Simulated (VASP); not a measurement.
# FeSb2 (Pnnm) in VASP: single point with PBE

Aim: the single point of FeSb2 with PBE.

Program: VASP 6.6.1. These are calculated values, not measurements. Logs are shortened: lines on timing, memory, paths and dates and some standing lists are left out, and cuts for length are marked.

## 1. The crystal as given

Symmetry: Pnnm, No. 58, orthorhombic system. Conventional cell: a = 5.847 Å, b = 6.527 Å, c = 3.168 Å, α = 90.00°, β = 90.00°, γ = 90.00°. Fe (site symmetry 2/m) is surrounded by 6 Sb at 2.57 to 2.59 Å. Sb (site symmetry m) is surrounded by 3 Fe at 2.57 to 2.59 Å and 1 Sb at 2.93 Å.

## 2. Single point, PBE

INCAR reads:

```
PREC = Accurate ; ENCUT = 520
EDIFF = 1E-6 ; ISMEAR = 0
SIGMA = 0.1 ; LREAL = F
LASPH = T ; NELM = 100
ALGO = Fast ; ISIF = 2
LWAVE = F ; LCHARG = F
GGA = PE ; NBANDS = 27
```

KPOINTS reads:

```
Automatic mesh
0
Gamma
  6 6 12
```

POSCAR reads:

```
FeSb2
1.0
    5.8467872961      0.0000000000      0.0000000000
    0.0000000000      6.5273135797      0.0000000000
    0.0000000000      0.0000000000      3.1684546205
Fe Sb
2 4
Direct
    0.0000000000      0.0000000000      0.0000000000
    0.5000000000      0.5000000000      0.5000000000
    0.1905320257      0.3540563465      0.0000000000
    0.8094679743      0.6459436535      0.0000000000
    0.6905320257      0.1459436535      0.5000000000
    0.3094679743      0.8540563465      0.5000000000
```

Potentials or basis: VASP PAW PBE potentials, release 64 (Fe, Sb).

Launch:

```bash
$ cat potpaw_PBE.64/Fe/POTCAR potpaw_PBE.64/Sb/POTCAR > POTCAR
$ mpirun -np 1 vasp_std > vasp.out
```

OUTCAR:

```text
PREC = Accurate
   ENCUT = 520
   EDIFF = 1E-6
   ISMEAR = 0
   LREAL = F
   LASPH = T
   NELM = 100
   ISIF = 2
   GGA = PE

 ion  position               nearest neighbor table
   1  0.000  0.000  0.000-   3 2.57   4 2.57   5 2.59   6 2.59   5 2.59   6 2.59
   2  0.500  0.500  0.500-   5 2.57   6 2.57   3 2.59   4 2.59   3 2.59   4 2.59
   3  0.191  0.354  0.000-   1 2.57   2 2.59   2 2.59   4 2.93   5 3.59   5 3.59   5 3.59   5 3.59
                             6 3.69   6 3.69   6 3.69   6 3.69
   4  0.809  0.646  0.000-   1 2.57   2 2.59   2 2.59   3 2.93   6 3.59   6 3.59   6 3.59   6 3.59
                             5 3.69   5 3.69   5 3.69   5 3.69
   5  0.691  0.146  0.500-   2 2.57   1 2.59   1 2.59   6 2.93   3 3.59   3 3.59   3 3.59   3 3.59
                             4 3.69   4 3.69   4 3.69   4 3.69
   6  0.309  0.854  0.500-   2 2.57   1 2.59   1 2.59   5 2.93   4 3.59   4 3.59   4 3.59   4 3.59
                             3 3.69   3 3.69   3 3.69   3 3.69

  LATTYP: Found a simple orthorhombic cell.
 ALAT       =     3.1684546205
 B/A-ratio  =     1.8453119885
 C/A-ratio  =     2.0600937559

  Lattice vectors:

 A1 = (   0.0000000000,   0.0000000000,   3.1684546205)
 A2 = (   5.8467872961,   0.0000000000,   0.0000000000)
 A3 = (   0.0000000000,   6.5273135797,   0.0000000000)

Analysis of symmetry for initial positions (statically):
=====================================================================
 Subroutine PRICEL returns:
 Original cell was already a primitive cell.

 Routine SETGRP: Setting up the symmetry group for a
 simple orthorhombic supercell.

 Subroutine GETGRP returns: Found  8 space group operations
 (whereof  4 operations were pure point group operations)
 out of a pool of  8 trial point group operations.

The static configuration has the point symmetry C_2h.
 The point group associated with its full space group is D_2h.

Analysis of symmetry for dynamics (positions and initial velocities):
=====================================================================
 Subroutine PRICEL returns:
 Original cell was already a primitive cell.

 Routine SETGRP: Setting up the symmetry group for a
 simple orthorhombic supercell.

 Subroutine GETGRP returns: Found  8 space group operations
 (whereof  4 operations were pure point group operations)
 out of a pool of  8 trial point group operations.

The dynamic configuration has the point symmetry C_2h.
 The point group associated with its full space group is D_2h.

 Subroutine INISYM returns: Found  8 space group operations
 (whereof  4 operations are pure point group operations),
 and found     1 'primitive' translations

----------------------------------------------------------------------------------------

                                     Primitive cell

  volume of cell :     120.9203

  direct lattice vectors                    reciprocal lattice vectors
     5.846787296  0.000000000  0.000000000     0.171034099  0.000000000  0.000000000
     0.000000000  6.527313580  0.000000000     0.000000000  0.153202384  0.000000000
     0.000000000  0.000000000  3.168454620     0.000000000  0.000000000  0.315611274

  length of vectors
     5.846787296  6.527313580  3.168454620     0.171034099  0.153202384  0.315611274

  position of ions in fractional coordinates (direct lattice)
     0.000000000  0.000000000  0.000000000
     0.500000000  0.500000000  0.500000000
     0.190532026  0.354056347  0.000000000
     0.809467974  0.645943653  0.000000000
     0.690532026  0.145943653  0.500000000
     0.309467974  0.854056347  0.500000000

  ion indices of the primitive-cell ions
   primitive index   ion index
                 1           1
                 2           2
                 3           3
                 4           4
                 5           5
                 6           6

----------------------------------------------------------------------------------------

 KPOINTS: Automatic mesh

Automatic generation of k-mesh.
 Grid dimensions read from file:
 generate k-points for:    6    6   12

 Generating k-lattice:

  Cartesian coordinates                     Fractional coordinates (reciprocal lattice)
     0.028505683  0.000000000  0.000000000     0.166666667  0.000000000  0.000000000
     0.000000000  0.025533731  0.000000000     0.000000000  0.166666667  0.000000000
     0.000000000  0.000000000  0.026300940     0.000000000  0.000000000  0.083333333

  Length of vectors
     0.028505683  0.025533731  0.026300940

  Shift w.r.t. Gamma in fractional coordinates (k-lattice)
     0.000000000  0.000000000  0.000000000

 Subroutine IBZKPT returns following result:
 ===========================================

 Found    112 irreducible k-points:

 Following reciprocal coordinates:
            Coordinates               Weight
  0.000000  0.000000  0.000000      1.000000
  0.166667  0.000000  0.000000      2.000000
  0.333333  0.000000  0.000000      2.000000
  0.500000  0.000000  0.000000      1.000000
  0.000000  0.166667  0.000000      2.000000
  0.166667  0.166667  0.000000      4.000000
[... 16 lines left out ...]
  0.333333  0.166667  0.083333      8.000000
  0.500000  0.166667  0.083333      4.000000
 [... further k-points ...]
   k-points           NKPTS =    112   k-points in BZ     NKDIM =    112   number of bands    NBANDS=     27
   number of dos      NEDOS =    301   number of ions     NIONS =      6
   total plane-waves  NPLWV =  57600
   dimension x,y,z NGX =    48 NGY =   50 NGZ =   24
   dimension x,y,z NGXF=    96 NGYF=  100 NGZF=   48
   ions per type =               2   4
   NGX,Y,Z   is equivalent  to a cutoff of  13.65, 12.73, 12.59 a.u.
   NGXF,Y,Z  is equivalent  to a cutoff of  27.30, 25.47, 25.19 a.u.
 SYSTEM =  unknown system
   PREC   = accura    normal or accurate (medium, high low for compatibility)
   ISTART =      0    job   : 0-new  1-cont  2-samecut
   ICHARG =      2    charge: 1-file 2-atom 10-const
   ISPIN  =      1    spin polarized calculation?
   LNONCOLLINEAR =      F non collinear calculations
   LSORBIT =      F    spin-orbit coupling
   LASPH  =      T    aspherical Exc in radial PAW
   ENCUT  =  520.0 eV  38.22 Ry    6.18 a.u.  10.87 12.14  5.89*2*pi/ulx,y,z
   NELM   =    100;   NELMIN=  2; NELMDL= -5     # of ELM steps
   EDIFF  = 0.1E-05   stopping-criterion for ELM
   LREAL  =      F    real-space projection
   EDIFFG = 0.1E-04   stopping-criterion for IOM
   NSW    =      0    number of steps for IOM
   IBRION =     -1    ionic relax: 0-MD 1-quasi-New 2-CG
   NFREE  =      0    steps in history (QN), initial steepest desc. (CG)
   ISIF   =      2    stress and relaxation
   ISYM   =      2    0-nonsym 1-usesym 2-fastsym
   POTIM  = 0.5000    time-step for ionic-motion
   TEBEG  =    0.0;   TEEND  =   0.0 temperature during run
   PSTRESS=    0.0 pullay stress
   NELECT =      36.0000    total number of electrons
   NUPDOWN=      -1.0000    fix difference up-down
   EMIN   =  10.00;   EMAX   =-10.00  energy-range for DOS
   EFERMI =   0.00;   METHOD = LEGACY
   ISMEAR =     0;   SIGMA  =   0.10  broadening in eV -4-tet -1-fermi 0-gaus
   EFERMI_NEDOS =   21; number of points for ismear=-14 and -15
   IALGO  =     68    algorithm
   IMIX   =      4    mixing-type and parameters
     AMIX     =   0.40;   BMIX     =  1.00
     AMIX_MAG =   1.60;   BMIX_MAG =  1.00
  volume/ion in A,a.u.               =      20.15       136.00
  Fermi-wavevector in a.u.,A,eV,Ry     =   1.093140  2.065736 16.258360  1.194956
  Thomas-Fermi vector in A             =   2.229420
   LORBIT       =      0    0 simple, 1 ext, 2 COOP (PROOUT), +10 PAW based schemes
   GGA     = PE    functional components
   LHFCALC =     F    Hartree Fock is set to
   AEXX    =    0.0000 exact exchange contribution
   IVDW    =     0    specifies the selected vdW correction
   LEPSILON=     F    determine dielectric tensor
   LRPA    =     F    only Hartree local field effects (RPA)
 non-spin polarized calculation
 RMM-DIIS sequential band-by-band and
 Gauss-broadening in eV      SIGMA  =   0.10
  energy-cutoff  :      520.00
  volume of cell :      120.92
 maximum number of plane-waves:      3290
 NGX is ok and might be reduce to    48
   NGX = 21   NGY = 25   NGZ = 11

 number of electron      36.0000000 magnetization

 Free energy of the ion-electron system (eV)
  ---------------------------------------------------
  ext. energy  EPLUGINS =         0.00000000
  ---------------------------------------------------
  free energy    TOTEN  =       -33.23226122 eV

  energy without entropy =      -33.22541220  energy(sigma->0) =      -33.22883671

 E-fermi :   8.4054     XC(G=0): -11.0289

 val. band max:        8.3952061546   @ k =   0.5000   0.5000   0.4167
 cond. band min:       8.4060679823   @ k =   0.0000   0.0000   0.3333
 fundamental gap:      0.0108618276
 Fermi energy:         8.4054334586

 k-point     1 :       0.0000    0.0000    0.0000
  band No.  band energies     occupation
      1      -4.1356      2.00000
      2      -1.4167      2.00000
      3      -1.1704      2.00000
      4      -0.7482      2.00000
      5       2.5629      2.00000
      6       3.6362      2.00000
[... 19 lines left out ...]
     26      14.4566      0.00000
     27      14.7873      0.00000

 k-point     2 :       0.1667    0.0000    0.0000
  band No.  band energies     occupation
      1      -4.0170      2.00000
      2      -1.6683      2.00000
      3      -1.1222      2.00000
      4      -0.8815      2.00000
      5       3.1113      2.00000
      6       3.3657      2.00000
[... 19 lines left out ...]
     26      14.3047      0.00000
     27      14.4227      0.00000

 k-point     3 :       0.3333    0.0000    0.0000
  band No.  band energies     occupation
      1      -3.6657      2.00000
      2      -2.3715      2.00000
      3      -1.0079      2.00000
      4      -0.9027      2.00000
      5       2.8097      2.00000
      6       3.1821      2.00000
[... 594 lines left out ...]
      1      -3.4741      2.00000
      2      -2.2485      2.00000
      3      -1.3267      2.00000
      4      -0.7288      2.00000
      5       3.0507      2.00000
      6       3.7155      2.00000
[... 19 lines left out ...]
     26      13.3299      0.00000
     27      13.9897      0.00000

 k-point    24 :       0.5000    0.1667    0.0833
  band No.  band energies     occupation
      1      -2.9213      2.00000
      2      -2.9213      2.00000
      3      -1.0513      2.00000
      4      -1.0513      2.00000
      5       3.2073      2.00000
      6       3.2073      2.00000
[... 19 lines left out ...]
     26      12.9854      0.00000
     27      13.9621      0.00000

 [... further k-points ...]

------------------------ aborting loop because EDIFF is reached ----------------------------------------

  FORCE on cell =-STRESS in cart. coord.  units (eV):
  Direction    XX          YY          ZZ          XY          YZ          ZX
  --------------------------------------------------------------------------------------
  -------------------------------------------------------------------------------------
  Total       -0.1178709     -0.1414937     -0.1118956      0.0000000      0.0000000      0.0000000
  in kB       -1.5617726     -1.8747713     -1.4826017      0.0000000      0.0000000      0.0000000
  external PRESSURE =      -1.6397152 kB  Pullay stress =       0.0000000 kB

 VOLUME and BASIS-vectors are now :
 -----------------------------------------------------------------------------
  energy-cutoff  :      520.00
  volume of cell :      120.92
      direct lattice vectors                 reciprocal lattice vectors
     5.846787296  0.000000000  0.000000000     0.171034099  0.000000000  0.000000000
     0.000000000  6.527313580  0.000000000     0.000000000  0.153202384  0.000000000
     0.000000000  0.000000000  3.168454620     0.000000000  0.000000000  0.315611274

 POSITION                                       TOTAL-FORCE (eV/Angst)
 -----------------------------------------------------------------------------------
      0.00000      0.00000      0.00000         0.000000      0.000000      0.000000
      2.92339      3.26366      1.58423         0.000000      0.000000      0.000000
      1.11400      2.31104      0.00000         0.019940     -0.018421      0.000000
      4.73279      4.21628      0.00000        -0.019940      0.018421     -0.000000
      4.03739      0.95262      1.58423         0.019940      0.018421      0.000000
      1.80939      5.57469      1.58423        -0.019940     -0.018421     -0.000000
 -----------------------------------------------------------------------------------
    total drift:                               -0.000000     -0.000000     -0.000000

  FREE ENERGIE OF THE ION-ELECTRON SYSTEM (eV)
  ---------------------------------------------------
  free  energy   TOTEN  =       -33.2322612204 eV

  energy  without entropy=      -33.2254121998  energy(sigma->0) =      -33.22883671
```

It took 2.7 min on 1 thread of Intel Xeon Platinum 8559C (Emerald Rapids), shared host; peak memory 0.46 GiB.

Results:

```yaml
Free_energy: -33.2323 eV
Pressure: -0.2 GPa
Largest_force: 0.027 eV/Å
Band_gap_on_the_k_mesh: none (metal or under the smearing width)
```

Forces in eV/Å, atoms in the order of the input:
```
Fe   0.000  0.000  0.000
Fe   0.000  0.000  0.000
Sb   0.020 -0.018  0.000
Sb  -0.020  0.018  0.000
Sb   0.020  0.018  0.000
Sb  -0.020 -0.018  0.000
```

The run has no spin-orbit coupling, so splittings on Sb are missing. Spin polarisation is off, so any magnetic state and its effect on volume and gap are missing.
